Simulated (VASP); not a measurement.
# Vibrations of BiTeI at several levels of theory, part 3 of 3

Aim: the vibrations of BiTeI at the zone centre, at several levels of theory. The starting structure is a computed structure from the Materials Project.

VASP 6.6.1.

Results so far: LDA A1 (2) 152.2 cm⁻¹; LDA at the given cell A1 (2) 145.2 cm⁻¹; PBEsol A1 (2) 150.2 cm⁻¹.

## 5. Modes with PBE

Level of this step: PBE; plane waves and PAW (Bi_d, I, Te) (VASP).

PBE, the usual starting point, adds the gradient of the density. The cell comes from a relaxation at this level, not shown (128.63 Å³).

Input file INCAR:

```
SYSTEM = BiTeI
PREC = Accurate
ENCUT = 450
EDIFF = 1E-08
NELM = 100
ISMEAR = 0
SIGMA = 0.03
LREAL = .FALSE.
ALGO = Normal
GGA = PE
NBANDS = 20
LORBIT = 11
LWAVE = .FALSE.
LCHARG = .FALSE.
KPAR = 2
IBRION = 8
LEPSILON = .TRUE.
ISIF = 2
```

Input file POSCAR:

```
BiTeI
1.0
    4.4267496560      0.0000000000      0.0000000000
   -2.2133748280      3.8336776583      0.0000000000
    0.0000000000      0.0000000000      7.5797523822
Bi I Te
1 1 1
Direct
    0.0000000000      0.0000000000      0.9230068273
    0.3333333333      0.6666666667      0.1978330590
    0.6666666667      0.3333333333      0.6984601037
```

Input file KPOINTS:

```
Automatic mesh
0
Gamma
8 8 4
0 0 0
```

The projector-augmented-wave data sets are Bi_d, I and Te (PBE family, release 64).

On the command line:

```bash
mpirun -np 2 vasp_std
```

What it wrote:

```text
[banner, memory and clock lines left out]
running    2 mpi-ranks, on    1 nodes
[...]
LDA part: xc-table for (Slater+PW92), standard interpolation
 POSCAR, INCAR and KPOINTS ok, starting setup
[...]
entering main loop
       N       E                     dE             d eps       ncg     rms          rms(c)
DAV:   1     0.201095562400E+03    0.20110E+03   -0.10756E+04  1400   0.118E+03
DAV:   2     0.752645359774E+01   -0.19357E+03   -0.18750E+03  1636   0.284E+02
DAV:   3    -0.939825312128E+01   -0.16925E+02   -0.16801E+02  1744   0.960E+01
DAV:   4    -0.990098443719E+01   -0.50273E+00   -0.50243E+00  1880   0.189E+01
[...]
DAV:  16    -0.967459798058E+01   -0.12111E-07   -0.10477E-08  1196   0.586E-04    0.293E-04
DAV:  17    -0.967459799489E+01   -0.14310E-07   -0.22266E-09  1028   0.298E-04    0.921E-05
DAV:  18    -0.967459799745E+01   -0.25630E-08   -0.40191E-10   892   0.159E-04
   1 F= -.96745980E+01 E0= -.96745980E+01  d E =-.145818E-23
 Linear response reoptimize wavefunctions to high precision
[...]
RMM:  12    -0.470993270266E-01   -0.38332E-08   -0.13127E-09 11389   0.207E-05    0.106E-06
 first order change of Fermi-energy   0.20011E-05
 force on displaced ion       3 direction 1 :  -3.590  -0.000  -0.000
 Born effective charge ion    3 direction 1 :  -2.690  -0.000  -0.000
 Linear response progress:
  Degree of freedom:   6/  6
       N       E                     dE             d eps       ncg     rms          rms(c)
RMM:   1    -0.606647026372E-01   -0.60665E-01    0.41619E-02  3152   0.905E-01
RMM:   2    -0.596712557954E-01    0.99345E-03   -0.16322E-03  2428   0.192E-01    0.523E-02
RMM:   3    -0.595434960335E-01    0.12776E-03   -0.21225E-04  2718   0.861E-02    0.599E-02
RMM:   4    -0.595146568327E-01    0.28839E-04   -0.18046E-05  2797   0.259E-02    0.411E-02
[...]
RMM:  12    -0.594731788789E-01   -0.43373E-07    0.15266E-08  2670   0.546E-05    0.180E-05
RMM:  13    -0.594731897737E-01   -0.10895E-07   -0.17311E-08  2804   0.287E-05    0.794E-06
RMM:  14    -0.594731934605E-01   -0.36868E-08    0.12848E-08  2455   0.166E-05    0.241E-06
 first order change of Fermi-energy  -0.28314E+00
 force on displaced ion       3 direction 3 :  -0.000   0.000  -5.760
 Born effective charge ion    3 direction 3 :   0.000   0.000  -0.138
 Born effective charges drift removed
 Linear response finished
```

Elapsed: 13 min, on 2 MPI ranks of Intel Xeon Platinum 8488C (Sapphire Rapids), shared host; peak memory 1.8 GiB.

Parts of OUTCAR (step 5):

```text
  Total        0.0019927      0.0019927      0.0028040     -0.0000000      0.0000000      0.0000000
  in kB        0.0248201      0.0248201      0.0349248     -0.0000000      0.0000000      0.0000000
  external PRESSURE =       0.0281883 kB  Pullay stress =       0.0000000 kB

 POSITION                                       TOTAL-FORCE (eV/Angst)
 -----------------------------------------------------------------------------------
      0.00000      0.00000      6.99616         0.000000     -0.000000      0.000878
     -0.00000      2.55579      1.49953        -0.000000      0.000000      0.000211
      2.21337      1.27789      5.29415         0.000000      0.000000     -0.001089
 -----------------------------------------------------------------------------------
    total drift:                               -0.000000     -0.000000     -0.000145

 MACROSCOPIC STATIC DIELECTRIC TENSOR (including local field effects in DFT)
 ------------------------------------------------------
          11.588938     0.000000     0.000000
           0.000000    11.588938     0.000000
           0.000000    -0.000000     5.292324
 ------------------------------------------------------

 MACROSCOPIC STATIC DIELECTRIC TENSOR IONIC CONTRIBUTION
 ------------------------------------------------------
          19.594626    -0.000000     0.000000
          -0.000000    19.594626     0.000000
           0.000000     0.000000     0.491594
 ------------------------------------------------------

[... 1 part as in an earlier step ...]

[... 1 further part left out ...]
```

With PBE the modes are A1 (2) 144.8, E (2) 103.3, A1 (1) 94.5, E (1) 58.9 cm⁻¹; the largest shift is -7.4 cm⁻¹, in A1 (2), from LDA.

## 6. Comparison

| run | A1 (2) | E (2) | A1 (1) | E (1) | core minutes |
| --- | --- | --- | --- | --- | --- |
| LDA | 152.2 | 110.1 | 97.5 | 66.2 | 45.5 |
| LDA at the given cell | 145.2 | 105.8 | 93.9 | 62.9 | 29.5 |
| PBEsol | 150.2 | 108.2 | 95.6 | 64.5 | 25.0 |
| PBE | 144.8 | 103.3 | 94.5 | 58.9 | 26.2 |

Modes are in cm⁻¹, degenerate ones as one, matched between runs by symmetry and order. A number in brackets counts the listed modes of one symmetry from the lowest. The symmetry labels come from an automatic analysis and can be wrong where levels nearly coincide. Core minutes are wall time times ranks of the run shown, on a shared host.

## 7. Summary of results

| Item | Value |
| --- | --- |
| A1 (2), LDA | 152.2 cm⁻¹ |
| E (1), LDA | 66.2 cm⁻¹ |
| A1 (2), LDA at the given cell | 145.2 cm⁻¹ |
| E (1), LDA at the given cell | 62.9 cm⁻¹ |
| A1 (2), PBEsol | 150.2 cm⁻¹ |
| E (1), PBEsol | 64.5 cm⁻¹ |
| A1 (2), PBE | 144.8 cm⁻¹ |
| E (1), PBE | 58.9 cm⁻¹ |

Among the runs matched mode by mode, on the cells relaxed at each level, the A1 (2) mode of BiTeI, the highest of the listed ones in the run with LDA, lies between 145 cm⁻¹ (PBE) and 152 cm⁻¹ (LDA). Among the runs matched mode by mode, on the cells relaxed at each level, the E (1) mode of BiTeI, the lowest of the listed ones in the run with LDA, lies between 58.9 cm⁻¹ (PBE) and 66.2 cm⁻¹ (LDA). Taking the given cell, +12.8 % in volume, instead of the one relaxed with LDA moves A1 (2) by -7.0 cm⁻¹. The edges differ by a +2.1 %, b +2.1 % and c +8.1 %. The dielectric constants and Born charges in the logs aren't compared here; at a small gap they can be far off, and in a run without a gap they mean nothing. The bonds form layers, and these levels lack the dispersion that acts between them, which bears on the cells and on modes in which layers move against each other. Spin-orbit coupling is left out, which can matter with elements this heavy. The relaxed cells differ from the given one by up to 8 % along an edge (LDA), so the modes are those of cells that far off. The frequencies are harmonic, and the splitting of polar modes by their long-range field is left out. Further runs on this material are not shown.

[Lines on the potential files, build, host, timing and source positions are cut from VASP's logs without a mark.]

[Logs are printed without paths, hosts, clocks, repeated set-up lines and the standing remarks that a program may print on its own settings, such as how far it seeks lower states.]

[Hosts, paths, dates, database ids (printed as entryN), source tags and the programs' standing remarks are cut or masked in the printed files.]
